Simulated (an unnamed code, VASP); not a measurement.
# BiTeBr: VASP beside the unnamed code

Aim: how closely do two programs agree when they are given the same cell, functional and k mesh? The cell is taken from a series of VASP runs on this material, whose earlier steps may have relaxed, scaled or displaced it; both programs get it as it stands.

Main program and level: unnamed code; plane waves, with VASP 6.6.1 beside it; relaxation of cell and atoms at PBEsol and relaxation of cell and atoms at PBE.

### 1. Starting point

The structure is trigonal, space group P3m1 (No. 156). The conventional cell has a = 4.263 Å, b = 4.263 Å, c = 6.555 Å, α = 90.00°, β = 90.00°, γ = 120.00°. Nearest to Bi lie 3 Te at 3.02 Å and 3 Br at 3.08 Å. Te has 3 Bi at 3.02 Å nearest. Br has 3 Bi at 3.08 Å nearest. Farther neighbours and most contacts between anions are not listed.

As a file:

```xyz
3
Lattice="4.2626 0.0000 0.0000 -2.1313 3.6915 0.0000 0.0000 0.0000 6.5548" Properties=species:S:1:pos:R:3 pbc="T T T"
Bi    0.0000    0.0000    0.0370
Te    0.0000    2.4610    1.7805
Br    2.1313    1.2305    4.7373
```

### 2. VASP: relaxation of cell and atoms, PBEsol

The relaxed volume is the usual yardstick between codes: its relative difference is about their pressure difference at one cell divided by the bulk modulus.

Lines of VASP's logs that name or quote its potential files are left out.

File INCAR:

```
SYSTEM = BiTeBr
PREC = Accurate
ENCUT = 450
EDIFF = 1E-07
NELM = 100
ISMEAR = 0
SIGMA = 0.03
LREAL = .FALSE.
ALGO = Normal
GGA = PS
NBANDS = 20
LORBIT = 11
LWAVE = .FALSE.
LCHARG = .FALSE.
KPAR = 4
IBRION = 2
NSW = 50
ISIF = 3
EDIFFG = -0.002
```

File POSCAR:

```
BiTeBr
1.0
    4.2625970576      0.0000000000      0.0000000000
   -2.1312985288      3.6915173380      0.0000000000
    0.0000000000      0.0000000000      6.5547547981
Bi Te Br
1 1 1
Direct
    0.0000000000      0.0000000000      0.0056399100
    0.3333333333      0.6666666667      0.2716276204
    0.6666666667      0.3333333333      0.7227324696
```

File KPOINTS:

```
Automatic mesh
0
Gamma
8 8 6
0 0 0
```

PAW data sets: Bi_d, Te and Br (PBE family, release 64).

The run is started by

```console
> mpirun -np 4 vasp_std
```

Numbers of over 12 decimals in the logs are rounded to 6 here.

Log:

```text
[banner, memory and clock lines left out]
running    4 mpi-ranks, on    1 nodes
 distrk:  each k-point on    1 cores,    4 groups
 distr:  one band on    1 cores,    1 groups

 POSCAR found type information on POSCAR BiTeBr
 POSCAR found :  3 types and       3 ions
|                                                                             |
|               ----> ADVICE to this user running VASP <----                  |
|                                                                             |
|     You enforced a specific xc type in the INCAR file but a different       |
|     [... a line on the potential file left out ...]
|     I HOPE YOU KNOW WHAT YOU ARE DOING!                                     |
|                                                                             |

 LDA part: xc-table for (Slater+PW92), standard interpolation
 POSCAR, INCAR and KPOINTS ok, starting setup
 FFT: planning ... GRIDC
 FFT: planning ... GRID_SOFT
 FFT: planning ... GRID
 WAVECAR not read
 entering main loop
       N       E                     dE             d eps       ncg     rms          rms(c)
DAV:   1     0.218833604211E+03    0.21883E+03   -0.11822E+04  2008   0.117E+03
DAV:   2     0.844290847390E+01   -0.21039E+03   -0.20269E+03  2344   0.307E+02
DAV:   3    -0.107801180056E+02   -0.19223E+02   -0.18938E+02  2440   0.103E+02
DAV:   4    -0.113354991550E+02   -0.55538E+00   -0.55459E+00  2324   0.205E+01
DAV:   5    -0.113565855345E+02   -0.21086E-01   -0.21085E-01  2824   0.381E+00    0.557E+00
DAV:   6    -0.110906103236E+02    0.26598E+00   -0.82644E-01  2344   0.532E+00    0.381E+00
DAV:   7    -0.110876629317E+02    0.29474E-02   -0.20972E-01  2400   0.214E+00    0.128E+00
DAV:   8    -0.110865013910E+02    0.11615E-02   -0.15835E-02  2288   0.881E-01    0.473E-01
DAV:   9    -0.110868147428E+02   -0.31335E-03   -0.28998E-03  2368   0.369E-01    0.995E-02
DAV:  10    -0.110868078549E+02    0.68879E-05   -0.20136E-04  2724   0.843E-02    0.569E-02
DAV:  11    -0.110868335720E+02   -0.25717E-04   -0.72222E-05  2332   0.428E-02    0.189E-02
DAV:  12    -0.110868332354E+02    0.33664E-06   -0.51003E-06  2520   0.147E-02    0.923E-03
DAV:  13    -0.110868331425E+02    0.92861E-07   -0.12836E-06  2356   0.703E-03    0.238E-03
DAV:  14    -0.110868331366E+02    0.59526E-08   -0.20303E-07  2100   0.321E-03
   1 F= -.11086833E+02 E0= -.11086833E+02  d E =-.110868E+02
[... from here on, the cycles between the ionic steps are left out ...]
   2 F= -.11086834E+02 E0= -.11086834E+02  d E =-.125696E-05
   3 F= -.11086835E+02 E0= -.11086835E+02  d E =-.212843E-05
   4 F= -.11086836E+02 E0= -.11086836E+02  d E =-.634345E-06
   5 F= -.11086837E+02 E0= -.11086837E+02  d E =-.161707E-05
   6 F= -.11086837E+02 E0= -.11086837E+02  d E =-.166274E-05
   7 F= -.11086837E+02 E0= -.11086837E+02  d E =-.155023E-05
   8 F= -.11086837E+02 E0= -.11086837E+02  d E =-.167164E-05
   9 F= -.11086837E+02 E0= -.11086837E+02  d E =-.167172E-05
  10 F= -.11086837E+02 E0= -.11086837E+02  d E =-.168083E-05
  11 F= -.11086837E+02 E0= -.11086837E+02  d E =-.168982E-05
  12 F= -.11086837E+02 E0= -.11086837E+02  d E =-.401932E-06
 ZBRENT: can't locate minimum, use default step
 trial-energy change:   -0.000000  1 .order   -0.000000   -0.000000   -0.000000
 step:   1.7675(harm=  2.5124)  dis= 0.00033  next Energy=   -11.086838 (dE=-0.130E-05)
 bond charge predicted
       N       E                     dE             d eps       ncg     rms          rms(c)
DAV:   1    -0.110868377302E+02   -0.36357E-06   -0.22396E-04  2140   0.932E-02    0.530E-03
DAV:   2    -0.110868382651E+02   -0.53493E-06   -0.10217E-05  2336   0.229E-02    0.221E-03
DAV:   3    -0.110868381976E+02    0.67560E-07   -0.52994E-07  2096   0.636E-03
  13 F= -.11086838E+02 E0= -.11086838E+02  d E =-.124273E-05
 curvature:  -1.19 expect dE=-0.489E-06 dE for cont linesearch -0.279E-06
 trial: gam=-0.20514 g(F)=  0.189E-06 g(S)=  0.221E-06 ort = 0.515E-06 (trialstep = 0.707E+00)
 search vector abs. value=  0.247E-06
 reached required accuracy - stopping structural energy minimisation
```

OUTCAR, selected parts (step 2):

```text
ion  position               nearest neighbor table
   1  0.000  0.000  0.006-   2 3.02   2 3.02   2 3.02   3 3.08   3 3.08   3 3.08
   2  0.333  0.667  0.272-   1 3.02   1 3.02   1 3.02
   3  0.667  0.333  0.723-   1 3.08   1 3.08   1 3.08

  LATTYP: Found a hexagonal cell.
 ALAT       =     4.2625970576
 C/A-ratio  =     1.5377373722

 Subroutine GETGRP returns: Found  6 space group operations
 (whereof  6 operations were pure point group operations)

The static configuration has the point symmetry C_3v.

 Found     50 irreducible k-points:

   k-points           NKPTS =     50   k-points in BZ     NKDIM =     50   number of bands    NBANDS=     20

   dimension x,y,z NGX =    30 NGY =   30 NGZ =   48
   dimension x,y,z NGXF=    60 NGYF=   60 NGZF=   96

   ENCUT  =  450.0 eV  33.07 Ry    5.75 a.u.   7.37  7.37 11.34*2*pi/ulx,y,z

   NELECT =      28.0000    total number of electrons

 k-points in reciprocal lattice and weights: Automatic mesh
   0.00000000  0.00000000  0.00000000       0.003
   0.12500000  0.00000000  0.00000000       0.016
   0.25000000  0.00000000  0.00000000       0.016
   0.37500000  0.00000000  0.00000000       0.016
   0.50000000  0.00000000  0.00000000       0.008
   0.12500000  0.12500000  0.00000000       0.016
   0.25000000  0.12500000  0.00000000       0.031
   0.37500000  0.12500000  0.00000000       0.031
   0.25000000  0.25000000  0.00000000       0.016
[...]
0.25000000  0.25000000  0.50000000       0.016
   0.37500000  0.25000000  0.50000000       0.016

 average (electrostatic) potential at core
       1-106.8478       2 -89.8386       3 -61.4590

 E-fermi :   3.8667

 k-point     1 :       0.0000    0.0000    0.0000
  band No.  band energies     occupation
    ...
     10       1.6833      2.00000
     11       1.6833      2.00000
     12       2.7669      2.00000
     13       2.9887      2.00000
     14       2.9887      2.00000
     15       5.2400      0.00000
     16       6.0300      0.00000
     17       6.0300      0.00000
     18       9.9725      0.00000
     19      10.6789      0.00000
    ...

 k-point     2 :       0.1250    0.0000    0.0000
  band No.  band energies     occupation
    ...
     10       1.4529      2.00000
     11       1.5017      2.00000
     12       2.8345      2.00000
     13       2.9382      2.00000
     14       3.1864      2.00000
     15       5.5030      0.00000
     16       5.9494      0.00000
     17       6.1883      0.00000
     18       9.8415      0.00000
     19      10.6179      0.00000
    ...

 k-point     3 :       0.2500    0.0000    0.0000
  band No.  band energies     occupation
    ...
     10       0.7752      2.00000
     11       1.1298      2.00000
     12       2.4740      2.00000
     13       2.8147      2.00000
     14       3.2468      2.00000
     15       5.3765      0.00000
     16       6.4285      0.00000
     17       6.7727      0.00000
     18       8.9676      0.00000
     19      10.5439      0.00000
    ...

  Total        0.0005247      0.0005247     -0.0036345      0.0000000      0.0000000      0.0000000
  in kB        0.0081480      0.0081480     -0.0564381      0.0000000      0.0000000      0.0000000
  external PRESSURE =      -0.0133807 kB  Pullay stress =       0.0000000 kB

  energy-cutoff  :      450.00
  volume of cell :      103.18
      direct lattice vectors                 reciprocal lattice vectors
     4.261704222  0.000000000  0.000000000     0.234647913  0.135474036  0.000000000
    -2.130852111  3.690744119 -0.000000000     0.000000000  0.270948071  0.000000000
     0.000000000 -0.000000000  6.559650925     0.000000000  0.000000000  0.152447137

 POSITION                                       TOTAL-FORCE (eV/Angst)
 -----------------------------------------------------------------------------------
     -0.00000     -0.00000      0.03719        -0.000000      0.000000     -0.001360
     -0.00000      2.46050      1.78098         0.000000      0.000000     -0.000076
      2.13085      1.23025      4.74148        -0.000000     -0.000000      0.001436
 -----------------------------------------------------------------------------------
    total drift:                               -0.000000     -0.000000     -0.000392

  FREE ENERGIE OF THE ION-ELECTRON SYSTEM (eV)
  ---------------------------------------------------
  free  energy   TOTEN  =       -11.0868381976 eV

  energy  without entropy=      -11.0868381976  energy(sigma->0) =      -11.08683820

 reached required accuracy - stopping structural energy minimisation

 total charge
# of ion       s       p       d       tot
------------------------------------------
    1        1.612   1.082   9.954  12.648
    2        1.403   1.922   0.023   3.348
    3        1.614   3.184   0.013   4.811
--------------------------------------------------
tot          4.629   6.187   9.990  20.807

[... 3 further parts left out ...]
```

CONTCAR:

```
BiTeBr
   1.00000000000000
     4.2617042215330683    0.0000000000000000    0.0000000000000000
    -2.1308521107665341    3.6907441192846093   -0.0000000000000000
     0.0000000000000000   -0.0000000000000001    6.5596509245462435
  Bi              Te              Br
     1     1     1
Direct
     0.0000000000000000    0.0000000000000000    0.0056695081287331
     0.3333333332999970    0.6666666667000030    0.2715059558393447
     0.6666666667000030    0.3333333332999970    0.7228245360319148
```

### 3. The unnamed code: relaxation of cell and atoms, PBEsol

The unnamed code runs on its default PAW (the set named soft_2) files.

The same cell, functional, mesh and smearing now go to the unnamed code, which takes its cutoff from its data sets.

File input.yaml:

```yaml
crystal:
  lattice:
    - [4.2625970576, 0.0, 0.0]
    - [-2.1312985288, 3.691517338, 0.0]
    - [0.0, 0.0, 6.5547547981]
  atoms:
    - { symbol: Bi, position: [0.0, 0.0, 0.00563991] }
    - { symbol: Te, position: [0.3333333333, 0.6666666667, 0.2716276204] }
    - { symbol: Br, position: [0.6666666667, 0.3333333333, 0.7227324696] }
hamiltonian:
  xc: pbesol
  pseudopotentials: { kind: paw }
kpoints:
  mp_grid: { grid: [8, 8, 6] }
scf:
  occupations: { method: gaussian, width: 0.03 }
relax:
  f_tol: 0.01
  max_steps: 60
  cell: { stress_tol: 0.05 }
output:
  forces: true
  stress: true
```

The run is started by

```console
> dft run input.yaml --threads 4 --pin off --max-ram 9216MiB --backend cpu --events-out ev --progress --plain --runs-dir out
```

Log:

```text
Engine: dft, aarch64-unknown-linux-gnu
Pseudopotentials: kind: paw
Pseudopotential: Bi, paw, valence charge 15, recommended cutoff 420 eV (normal), Bi.paw
Pseudopotential: Te, paw, valence charge 16, recommended cutoff 420 eV (normal), Te.paw
Pseudopotential: Br, paw, valence charge 7, recommended cutoff 420 eV (normal), Br.paw
Functional definition: PBEsol
  exchange = pbesol_x
  correlation = pbesol_c
Crystal: 3 atoms, lattice volume = 103.142 Å³
Basis set: ecut = 420 eV, 1971 PW (Γ), exchange–correlation on 60×60×90 points (8 copies of the dense FFT grid, shifted against one another)
Bands: 23, of which v1, the nominal top of the filled ones, is band 19 counted from 1 (18 counted from 0)
Symmetry: 6 space group operations
Space group: P3m1 (ITA 156), of the structure as read, at distance tolerance 4.7e-5 Å
k-points: 50 of 384 (time reversal used)
Non-local potential: Bi, projectors of the file, l = 0: 2, l = 1: 2, l = 2: 2, l = 3: 2
Non-local potential: Te, projectors of the file, l = 0: 2, l = 1: 2, l = 2: 2, l = 3: 2
Non-local potential: Br, projectors of the file, l = 0: 2, l = 1: 2, l = 2: 2
PAW form: soft (Blöchl's): semilocal exchange-correlation on the pseudo side does not see the compensation charge
PAW frozen core: Bi, regenerated for the run's functional, and the local potential with it (the file was generated under x = pbe(κ = 0.804, μ = 0.219515), c = pbe(β = 0.066725))
PAW frozen core: Te, regenerated for the run's functional, and the local potential with it (the file was generated under x = pbe(κ = 0.804, μ = 0.219515), c = pbe(β = 0.066725))
PAW frozen core: Br, regenerated for the run's functional, and the local potential with it (the file was generated under x = pbe(κ = 0.804, μ = 0.219515), c = pbe(β = 0.066725))
PAW one-centre angular grid: Bi, 590 points (default); XC on 64 Gauss nodes
PAW one-centre angular grid: Te, 590 points (default); XC on 64 Gauss nodes
PAW one-centre angular grid: Br, 110 points (default); XC on 64 Gauss nodes
Initial density: superposition of atomic densities (neutral atoms: chi_scale 0, normalization atom), corrected by the library's trained network
Initial wavefunctions: pseudopotential atomic-orbital guess
Functional: x = pbesol(κ = 0.804, μ = 0.123457), c = pbesol(β = 0.046)
SCF iter   1: F=—  HF=-21881.404045 eV  |F-HF|=—  |Δ(HF+E_count)|=         —  Δρ=1.92e-3  dr2=6.47e-3  ethr=1.77e-3  ⟨swp⟩=7.4  Hψ=5967  notcnv=0
preconditioner: auto → Resta (q_TF=auto, 2.310 Å⁻¹)  ε∞=4.1  [insulator: Δε(μ)=1.087 eV  Ē_g=8.855 eV  σ=0.030 eV  W_gap=1.00  n_scr=22 (ndim 8)  ℏωp=15.5 eV  f_vac=0.044  D(μ)=0.00/eV (n_scr^D=0)  ε∞_Penn≈4.1]
SCF iter   2: F=—  HF=-21881.400678 eV  |F-HF|=—  |Δ(HF+E_count)|=   3.37e-3  Δρ=1.02e-3  dr2=1.06e-3  ethr=1.70e-5  ⟨swp⟩=2.1  Hψ=2389  notcnv=0
SCF iter   3: F=—  HF=-21881.400758 eV  |F-HF|=—  |Δ(HF+E_count)|=   7.97e-5  Δρ=3.34e-4  dr2=1.35e-4  ethr=2.80e-6  ⟨swp⟩=2.8  Hψ=2071  notcnv=0
SCF iter   4: F=—  HF=-21881.400807 eV  |F-HF|=—  |Δ(HF+E_count)|=   4.86e-5  Δρ=1.15e-4  dr2=2.09e-5  ethr=3.55e-7  ⟨swp⟩=2.6  Hψ=1528  notcnv=0
SCF iter   5: F=—  HF=-21881.400820 eV  |F-HF|=—  |Δ(HF+E_count)|=   1.35e-5  Δρ=2.29e-5  dr2=7.71e-7  ethr=5.49e-8  ⟨swp⟩=2.0  Hψ=1483  notcnv=0
SCF iter   6: F=—  HF=-21881.400821 eV  |F-HF|=—  |Δ(HF+E_count)|=   1.16e-6  Δρ=9.80e-6  dr2=1.80e-7  ethr=2.63e-10  ⟨swp⟩=6.0  Hψ=5226  notcnv=0
SCF iter   7: F=-21881.400821 eV  HF=-21881.400821 eV  |F-HF|=1.90e-8  |Δ(HF+E_count)|=   1.47e-7  Δρ=2.56e-6  dr2=1.38e-8  ethr=2.63e-10  ⟨swp⟩=5.0  Hψ=4294  notcnv=0
SCF 1 converged in 7 iterations: F = -21881.400821 eV  dr2 = 1.38e-8
  greatest PAW one-centre occupation: 0.998 electrons in one spin orbital (limit 2), on the Te atom at site 1 (counted from 0), in its partial waves of l = 2
relax step   1: F+E_penalty+E_count = -21881.40082145 eV  Δ(F+E_penalty+E_count) = +0.000e0 eV  max|allowed force component| = 2.543e-2 eV/Å  Δτ_max = 0.0000 Å  P = -0.038 GPa  Ω = 103.142 Å³  (7 SCF iters, dr2 threshold 1.00e-7 eV, accepted)
[...]
relax step   2: F+E_penalty+E_count = -21881.40080571 eV  Δ(F+E_penalty+E_count) = +1.574e-5 eV  max|allowed force component| = 2.999e-2 eV/Å  Δτ_max = 0.0047 Å  P = +0.063 GPa  Ω = 103.122 Å³  energy of the carried Pulay correction = +2.921e-6 eV  (5 SCF iters, dr2 threshold 4.04e-8 eV, rejected (line search))
[...]
relax step   3: F+E_penalty+E_count = -21881.40086724 eV  Δ(F+E_penalty+E_count) = -4.578e-5 eV  max|allowed force component| = 2.171e-3 eV/Å  Δτ_max = 0.0023 Å  P = +0.004 GPa  Ω = 103.150 Å³  energy of the carried Pulay correction = -1.109e-6 eV  (7 SCF iters, accepted)
[...]
relax step   4: F+E_penalty+E_count = -21881.40086682 eV  Δ(F+E_penalty+E_count) = +4.212e-7 eV  max|allowed force component| = 2.171e-3 eV/Å  Δτ_max = 0.0000 Å  P = +0.004 GPa  Ω = 103.150 Å³  stress off target by 1.37e-2 GPa  SCF on the basis re-selected at this cell (its energy is not comparable with the rows above)  (5 SCF iters)
basis re-selected at this cell: Δ(F+E_penalty+E_count) = +4.212e-7 eV, ΔP = +0.000 GPa vs the last step (what re-selecting the basis moved, of the pressure what is left beyond the Pulay correction that the steps carried, after the strain that the cell walked since its last selection, with what the two solves' SCF thresholds leave and, on support functions, any second-order correction that the steps lacked; it is no m [...]
SCF converged after 5 iterations
Free energy (F): -21881.400867 eV
Harris-Foulkes:  -21881.400867 eV  (|F-HF|=2.55e-11)
Internal energy: -21881.400867 eV  (E = F + TS)
E sigma→0 (E₀):  -21881.400867 eV
Fermi energy:    6.909113 eV
--- Per-component energies (eV) ---
  E_band       = -440.163310
  E_kinetic    = 615.038422
  E_local      = -3605.822012  (includes V_loc(G=0)·N_el)
  E_nonlocal   = 326.266002
  E_hartree    = 1627.557053
  E_xc         = -535.200424
  E_vxc        = -351.997327  (∫ρ·V_xc dr)
  E_paw        = -17296.577786  (= ΣΔE_a)
  E_vpaw       = -678.761631  (= ΣTr[D̂ρ^β])
  E_aug_tail   = -0.000654  (compensation charges beyond the density's cutoff)
  E_ewald      = -3013.218305
  E_core_change = 0.556838  (= ΣΔE_core)
  E_smearing   = -0.000000  (= −TS)
  E_closure    = -0.000000  (closes the sum)
  Σ components = -21881.400867   (vs F -21881.400867, Δ=0.00e0)
--- Forces (eV/Å), atoms counted from 1 ---
  atom   1  Bi     0.00000000     0.00000000     0.00031908
  atom   2  Te     0.00000000    -0.00000000    -0.00217114
  atom   3  Br     0.00000000     0.00000000     0.00185232
  max |Σ_I F_I| component: 2.67e-7 eV/Å
--- Stress (GPa, compression-positive) ---
       -0.000697       0.000000      -0.000000
       -0.000000      -0.000697      -0.000000
        0.000000      -0.000000       0.013691
  P = ⅓ Tr σ = 0.0041 GPa (0.041 kbar)
--- Relaxed structure (3 steps of the walk, 2 accepted, 1 SCFs on fresh bases) ---
  F+E_penalty+E_count = -21881.40086682 eV   max|allowed force component| = 2.171e-3 eV/Å   (the final SCF, on the basis selected at the relaxed cell)
  cell:  # Å, volume = 103.1496 Å³
    - [4.262470, 0.0, 0.0]
    - [-2.131235, 3.691407, 0]
    - [0.0, 0, 6.555629]
  atoms:
    - { symbol: Bi, position: [0, 0, 0.00581116] }
    - { symbol: Te, position: [0.333333, 0.666667, 0.271276] }
    - { symbol: Br, position: [0.666667, 0.333333, 0.722913] }
```

Wall time 8.9 s (4 threads of Arm Neoverse V2, shared host); peak memory 0.45 GiB.

### 4. Comparison

Known differences besides the potentials themselves: both relaxations stop at a tolerance, which leaves soft axes loose, and VASP keeps its plane-wave basis; the data sets hold 38 valence electrons in the unnamed code (default PAW (the set named soft_2) files) and 28 in VASP; the cutoff is 420 eV in the unnamed code and 450 eV in VASP; the unnamed code makes its cores anew for this functional, VASP keeps those of its PBE data sets; VASP leaves aspherical gradient terms in its spheres out (LASPH is not set), the unnamed code keeps them; the unnamed code adds a Pulay correction to the stress that steers its cell, VASP none. Total energies have different zeros and are not compared.

The two programs side by side:

| quantity | unnamed code | VASP | difference |
| --- | --- | --- | --- |
| volume (Å³) | 103.15 | 103.18 | -0.03 % |
| edge a after relaxation, in the typed setting (Å) | 4.263 | 4.262 | +0.02 % |
| edge c after relaxation, in the typed setting (Å) | 6.556 | 6.560 | -0.06 % |

The walks stopped with 0.00 GPa left in the unnamed code and 0.00 GPa in VASP; each walk ends within a tolerance, so the volume difference is uncertain by about these residues over the bulk modulus, most in soft cells.

[end of part 1 of 2]

[Lines on the potential files, build, host, timing and source positions are cut from VASP's logs without a mark.]

[Logs are printed without paths, hosts, clocks, repeated set-up lines and the standing remarks that a program may print on its own settings, such as how far it seeks lower states.]

[Hosts, paths, dates, database ids (printed as entryN), source tags and the programs' standing remarks are cut or masked in the printed files.]
